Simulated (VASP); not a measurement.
# SmAu (Pm-3m) in VASP: single point with LDA

Aim: the single point of SmAu with LDA.

Everything below comes from runs of VASP 6.6.1. Logs are shortened: lines on timing, memory, paths and dates and some standing lists are left out, and cuts for length are marked.

## Step 1: The cell of the first run

Symmetry: Pm-3m, No. 221, cubic system. The conventional cell has a = 3.621 Å, b = 3.621 Å, c = 3.621 Å, α = 90.00°, β = 90.00°, γ = 90.00°. Sm (site symmetry m-3m) has 8 Au at 3.14 Å and 6 Sm at 3.62 Å within 4.1 Å. Au (site symmetry m-3m) has 8 Sm at 3.14 Å and 6 Au at 3.62 Å within 4.1 Å.

## Step 2: Single point, LDA, collinear spin, ferromagnetic start

Contents of INCAR:

```
SYSTEM = SmAu
PREC = Accurate
ENCUT = 600
EDIFF = 1E-6
ISMEAR = -1
SIGMA = 0.05
LREAL = .FALSE.
LASPH = .TRUE.
NELM = 200
ALGO = Normal
ISIF = 2
LWAVE = .FALSE.
LCHARG = .FALSE.
ISPIN = 2
MAGMOM = 5 0
LORBIT = 11
LMAXMIX = 6
GGA = CA
NBANDS = 24
GGA_COMPAT = .FALSE.
```

Contents of KPOINTS:

```
regular mesh
0
G
  8 8 8
  0 0 0
```

Contents of POSCAR:

```
SmAu
1.0
    3.6210000000      0.0000000000      0.0000000000
    0.0000000000      3.6210000000      0.0000000000
    0.0000000000      0.0000000000      3.6210000000
Sm Au
1 1
Direct
    0.5000000000      0.5000000000      0.5000000000
    0.0000000000      0.0000000000      0.0000000000
```

Potentials or basis: VASP PAW PBE potentials, release 64 (Sm, Au).

Run with:

```bash
cat potpaw_PBE.64/Sm/POTCAR potpaw_PBE.64/Au/POTCAR > POTCAR
mpirun -np 1 vasp_std > vasp.out
```

OUTCAR:

```text
SYSTEM = SmAu
   PREC = Accurate
   ENCUT = 600
   EDIFF = 1E-6
   ISMEAR = -1
   LREAL = .FALSE.
   LASPH = .TRUE.
   NELM = 200
   ISIF = 2
   ISPIN = 2
   LORBIT = 11
   GGA = CA

 ion  position               nearest neighbor table
   1  0.500  0.500  0.500-   2 3.14   2 3.14   2 3.14   2 3.14   2 3.14   2 3.14   2 3.14   2 3.14

   2  0.000  0.000  0.000-   1 3.14   1 3.14   1 3.14   1 3.14   1 3.14   1 3.14   1 3.14   1 3.14

  LATTYP: Found a simple cubic cell.
 ALAT       =     3.6210000000

  Lattice vectors:

 A1 = (   3.6210000000,   0.0000000000,   0.0000000000)
 A2 = (   0.0000000000,   3.6210000000,   0.0000000000)
 A3 = (   0.0000000000,   0.0000000000,   3.6210000000)

Analysis of symmetry for initial positions (statically):
=====================================================================
 Subroutine PRICEL returns:
 Original cell was already a primitive cell.

 Routine SETGRP: Setting up the symmetry group for a
 simple cubic supercell.

 Subroutine GETGRP returns: Found 48 space group operations
 (whereof 48 operations were pure point group operations)
 out of a pool of 48 trial point group operations.

The static configuration has the point symmetry O_h .

Analysis of symmetry for dynamics (positions and initial velocities):
=====================================================================
 Subroutine PRICEL returns:
 Original cell was already a primitive cell.

 Routine SETGRP: Setting up the symmetry group for a
 simple cubic supercell.

 Subroutine GETGRP returns: Found 48 space group operations
 (whereof 48 operations were pure point group operations)
 out of a pool of 48 trial point group operations.

The dynamic configuration has the point symmetry O_h .

Analysis of structural, dynamic, and magnetic symmetry:
=====================================================================
 Subroutine PRICEL returns:
 Original cell was already a primitive cell.

 Routine SETGRP: Setting up the symmetry group for a
 simple cubic supercell.

 Subroutine GETGRP returns: Found 48 space group operations
 (whereof 48 operations were pure point group operations)
 out of a pool of 48 trial point group operations.

The overall configuration has the point symmetry O_h .

 Subroutine INISYM returns: Found 48 space group operations
 (whereof 48 operations are pure point group operations),
 and found     1 'primitive' translations

----------------------------------------------------------------------------------------

                                     Primitive cell

  volume of cell :      47.4773

  direct lattice vectors                    reciprocal lattice vectors
     3.621000000  0.000000000  0.000000000     0.276166805  0.000000000  0.000000000
     0.000000000  3.621000000  0.000000000     0.000000000  0.276166805  0.000000000
     0.000000000  0.000000000  3.621000000     0.000000000  0.000000000  0.276166805

  length of vectors
     3.621000000  3.621000000  3.621000000     0.276166805  0.276166805  0.276166805

  position of ions in fractional coordinates (direct lattice)
     0.500000000  0.500000000  0.500000000
     0.000000000  0.000000000  0.000000000

  ion indices of the primitive-cell ions
   primitive index   ion index
                 1           1
                 2           2

----------------------------------------------------------------------------------------

 KPOINTS: regular mesh

Automatic generation of k-mesh.
 Grid dimensions read from file:
 generate k-points for:    8    8    8

 Generating k-lattice:

  Cartesian coordinates                     Fractional coordinates (reciprocal lattice)
     0.034520851  0.000000000  0.000000000     0.125000000  0.000000000  0.000000000
     0.000000000  0.034520851  0.000000000     0.000000000  0.125000000  0.000000000
     0.000000000  0.000000000  0.034520851     0.000000000  0.000000000  0.125000000

  Length of vectors
     0.034520851  0.034520851  0.034520851

  Shift w.r.t. Gamma in fractional coordinates (k-lattice)
     0.000000000  0.000000000  0.000000000

 Subroutine IBZKPT returns following result:
 ===========================================

 Found     35 irreducible k-points:

 Following reciprocal coordinates:
            Coordinates               Weight
  0.000000  0.000000  0.000000      1.000000
  0.125000  0.000000  0.000000      6.000000
  0.250000  0.000000  0.000000      6.000000
  0.375000  0.000000  0.000000      6.000000
  0.500000  0.000000  0.000000      3.000000
  0.125000  0.125000  0.000000     12.000000
[... 16 lines left out ...]
  0.375000  0.375000  0.125000     24.000000
  0.500000  0.375000  0.125000     24.000000
 [... further k-points ...]
   k-points           NKPTS =     35   k-points in BZ     NKDIM =     35   number of bands    NBANDS=     24
   number of dos      NEDOS =    301   number of ions     NIONS =      2
   total plane-waves  NPLWV =  27000
   dimension x,y,z NGX =    30 NGY =   30 NGZ =   30
   dimension x,y,z NGXF=    60 NGYF=   60 NGZF=   60
   ions per type =               1   1
   NGX,Y,Z   is equivalent  to a cutoff of  13.77, 13.77, 13.77 a.u.
   NGXF,Y,Z  is equivalent  to a cutoff of  27.55, 27.55, 27.55 a.u.
 SYSTEM =  SmAu
   PREC   = accura    normal or accurate (medium, high low for compatibility)
   ISTART =      0    job   : 0-new  1-cont  2-samecut
   ICHARG =      2    charge: 1-file 2-atom 10-const
   ISPIN  =      2    spin polarized calculation?
   LNONCOLLINEAR =      F non collinear calculations
   LSORBIT =      F    spin-orbit coupling
   LASPH  =      T    aspherical Exc in radial PAW
   ENCUT  =  600.0 eV  44.10 Ry    6.64 a.u.   7.23  7.23  7.23*2*pi/ulx,y,z
   NELM   =    200;   NELMIN=  2; NELMDL= -5     # of ELM steps
   EDIFF  = 0.1E-05   stopping-criterion for ELM
   LREAL  =      F    real-space projection
   EDIFFG = 0.1E-04   stopping-criterion for IOM
   NSW    =      0    number of steps for IOM
   IBRION =     -1    ionic relax: 0-MD 1-quasi-New 2-CG
   NFREE  =      0    steps in history (QN), initial steepest desc. (CG)
   ISIF   =      2    stress and relaxation
   ISYM   =      2    0-nonsym 1-usesym 2-fastsym
   POTIM  = 0.5000    time-step for ionic-motion
   TEBEG  =    0.0;   TEEND  =   0.0 temperature during run
   PSTRESS=    0.0 pullay stress
   NELECT =      27.0000    total number of electrons
   NUPDOWN=      -1.0000    fix difference up-down
   EMIN   =  10.00;   EMAX   =-10.00  energy-range for DOS
   EFERMI =   0.00;   METHOD = LEGACY
   ISMEAR =    -1;   SIGMA  =   0.05  broadening in eV -4-tet -1-fermi 0-gaus
   EFERMI_NEDOS =   21; number of points for ismear=-14 and -15
   IALGO  =     38    algorithm
   IMIX   =      4    mixing-type and parameters
     AMIX     =   0.40;   BMIX     =  1.00
     AMIX_MAG =   1.60;   BMIX_MAG =  1.00
  volume/ion in A,a.u.               =      23.74       160.20
  Fermi-wavevector in a.u.,A,eV,Ry     =   1.356337  2.563105 25.029953  1.839650
  Thomas-Fermi vector in A             =   2.483349
   LORBIT       =     11    0 simple, 1 ext, 2 COOP (PROOUT), +10 PAW based schemes
   GGA     = CA    functional components
   LHFCALC =     F    Hartree Fock is set to
   AEXX    =    0.0000 exact exchange contribution
   IVDW    =     0    specifies the selected vdW correction
   LEPSILON=     F    determine dielectric tensor
   LRPA    =     F    only Hartree local field effects (RPA)
 spin polarized calculation
  energy-cutoff  :      600.00
  volume of cell :       47.48
 maximum number of plane-waves:      1622
 NGX is ok and might be reduce to    30
   NGX = 15   NGY = 15   NGZ = 15

 number of electron      27.0000007 magnetization       5.9575012

 Free energy of the ion-electron system (eV)
  ---------------------------------------------------
  ext. energy  EPLUGINS =         0.00000000
  ---------------------------------------------------
  free energy    TOTEN  =       -15.56032770 eV

  energy without entropy =      -15.45645989  energy(sigma->0) =      -15.50839379

 E-fermi :   5.5684     XC(G=0): -11.4714

 val. band max:        5.5661582334   @ k =   0.5000   0.5000   0.1250
 cond. band min:       5.5694608327   @ k =   0.5000   0.0000   0.0000
 fundamental gap:      0.0033025993
 Fermi energy:         5.5684223942

 spin component 1

 k-point     1 :       0.0000    0.0000    0.0000
  band No.  band energies     occupation
      1     -34.1024      1.00000
      2     -13.6316      1.00000
      3     -13.6316      1.00000
      4     -13.6316      1.00000
      5      -1.5413      1.00000
      6       0.0211      1.00000
[... 16 lines left out ...]
     23      11.9858      0.00000
     24      11.9858      0.00000

 k-point     2 :       0.1250    0.0000    0.0000
  band No.  band energies     occupation
      1     -34.0967      1.00000
      2     -13.7320      1.00000
      3     -13.6258      1.00000
      4     -13.6258      1.00000
      5      -1.2591      1.00000
      6       0.0715      1.00000
[... 16 lines left out ...]
     23      11.0804      0.00000
     24      13.4505      0.00000

 k-point     3 :       0.2500    0.0000    0.0000
  band No.  band energies     occupation
      1     -34.0828      1.00000
      2     -13.9643      1.00000
      3     -13.6119      1.00000
      4     -13.6119      1.00000
      5      -0.4972      1.00000
      6       0.1993      1.00000
[... 16 lines left out ...]
     23      10.8473      0.00000
     24      15.3350      0.00000
[... 514 lines left out ...]
 k-point    23 :       0.3750    0.3750    0.1250
  band No.  band energies     occupation
      1     -34.0328      1.00000
      2     -14.0798      1.00000
      3     -14.0592      1.00000
      4     -13.6285      1.00000
      5       0.1473      1.00000
      6       0.3819      1.00000
[... 16 lines left out ...]
     23      12.5765      0.00000
     24      12.5782      0.00000

 k-point    24 :       0.5000    0.3750    0.1250
  band No.  band energies     occupation
      1     -34.0275      1.00000
      2     -14.1471      1.00000
      3     -14.0527      1.00000
      4     -13.6189      1.00000
      5       0.0923      1.00000
      6       0.3050      1.00000
[... 16 lines left out ...]
     23      12.2583      0.00000
     24      12.4359      0.00000

 [... further k-points ...]

 spin component 2

 k-point     1 :       0.0000    0.0000    0.0000
  band No.  band energies     occupation
      1     -31.7644      1.00000
      2     -11.8372      1.00000
      3     -11.8372      1.00000
      4     -11.8372      1.00000
      5      -1.2360      1.00000
      6       0.1205      1.00000
[... 16 lines left out ...]
     23      12.6922      0.00000
     24      12.6922      0.00000

 k-point     2 :       0.1250    0.0000    0.0000
  band No.  band energies     occupation
      1     -31.7574      1.00000
      2     -11.9607      1.00000
      3     -11.8308      1.00000
      4     -11.8308      1.00000
      5      -0.9406      1.00000
      6       0.1674      1.00000
[... 16 lines left out ...]
     23      12.0285      0.00000
     24      14.1977      0.00000

 k-point     3 :       0.2500    0.0000    0.0000
  band No.  band energies     occupation
      1     -31.7404      1.00000
      2     -12.2428      1.00000
      3     -11.8151      1.00000
      4     -11.8151      1.00000
      5      -0.1551      1.00000
      6       0.2856      1.00000
[... 16 lines left out ...]
     23      11.8176      0.00000
     24      16.0196      0.00000
[... 514 lines left out ...]
 k-point    23 :       0.3750    0.3750    0.1250
  band No.  band energies     occupation
      1     -31.6801      1.00000
      2     -12.3709      1.00000
      3     -12.3423      1.00000
      4     -11.8331      1.00000
      5       0.2944      1.00000
      6       0.4965      1.00000
[... 16 lines left out ...]
     23      13.2745      0.00000
     24      13.5566      0.00000

 k-point    24 :       0.5000    0.3750    0.1250
  band No.  band energies     occupation
      1     -31.6737      1.00000
      2     -12.4472      1.00000
      3     -12.3346      1.00000
      4     -11.8211      1.00000
      5       0.2371      1.00000
      6       0.4248      1.00000
[... 16 lines left out ...]
     23      12.9318      0.00000
     24      13.4941      0.00000

 [... further k-points ...]

------------------------ aborting loop because EDIFF is reached ----------------------------------------

  FORCE on cell =-STRESS in cart. coord.  units (eV):
  Direction    XX          YY          ZZ          XY          YZ          ZX
  --------------------------------------------------------------------------------------
  -------------------------------------------------------------------------------------
  Total       -0.4133830     -0.4133830     -0.4133830      0.0000000     -0.0000000     -0.0000000
  in kB      -13.9501102    -13.9501102    -13.9501102      0.0000000     -0.0000000     -0.0000000
  external PRESSURE =     -13.9501102 kB  Pullay stress =       0.0000000 kB

 VOLUME and BASIS-vectors are now :
 -----------------------------------------------------------------------------
  energy-cutoff  :      600.00
  volume of cell :       47.48
      direct lattice vectors                 reciprocal lattice vectors
     3.621000000  0.000000000  0.000000000     0.276166805  0.000000000  0.000000000
     0.000000000  3.621000000  0.000000000     0.000000000  0.276166805  0.000000000
     0.000000000  0.000000000  3.621000000     0.000000000  0.000000000  0.276166805

 POSITION                                       TOTAL-FORCE (eV/Angst)
 -----------------------------------------------------------------------------------
      1.81050      1.81050      1.81050         0.000000      0.000000      0.000000
      0.00000      0.00000      0.00000         0.000000      0.000000      0.000000
 -----------------------------------------------------------------------------------
    total drift:                                0.000000      0.000000      0.000000

  FREE ENERGIE OF THE ION-ELECTRON SYSTEM (eV)
  ---------------------------------------------------
  free  energy   TOTEN  =       -15.5603276959 eV

  energy  without entropy=      -15.4564598934  energy(sigma->0) =      -15.50839379

 total charge

# of ion       s       p       d       f       tot
--------------------------------------------------
    1        2.048   5.605   0.416   5.524  13.592
    2        0.791   0.273   8.655   0.000   9.720
--------------------------------------------------
tot          2.839   5.878   9.071   5.524  23.312

 magnetization (x)

# of ion       s       p       d       f       tot
--------------------------------------------------
    1       -0.003  -0.056   0.090   5.481   5.512
    2       -0.012   0.047   0.001   0.000   0.036
--------------------------------------------------
tot         -0.015  -0.009   0.090   5.481   5.547
```

Wall time 3.7 min (1 thread of Intel Xeon 8481C, shared host); peak memory 0.24 GiB.

Results:

- Free energy: -15.5603 eV
- Pressure: -1.4 GPa
- Net moment: 5.96 μB per cell
- Site moments: Sm +5.51; Au +0.04 μB
- Valence electrons inside the program's atomic spheres: Sm 13.59; Au 9.72

Caveat: the magnetic or orbital state may not be the lowest; the PAW data sets were made with another functional, which shifts forces and pressure a little; spin-orbit coupling is left out, which moves the levels of the heavy elements; semilocal functionals describe open f shells poorly, which spoils levels, moments and volumes. The state reached can hang on the start; a lower one may exist.
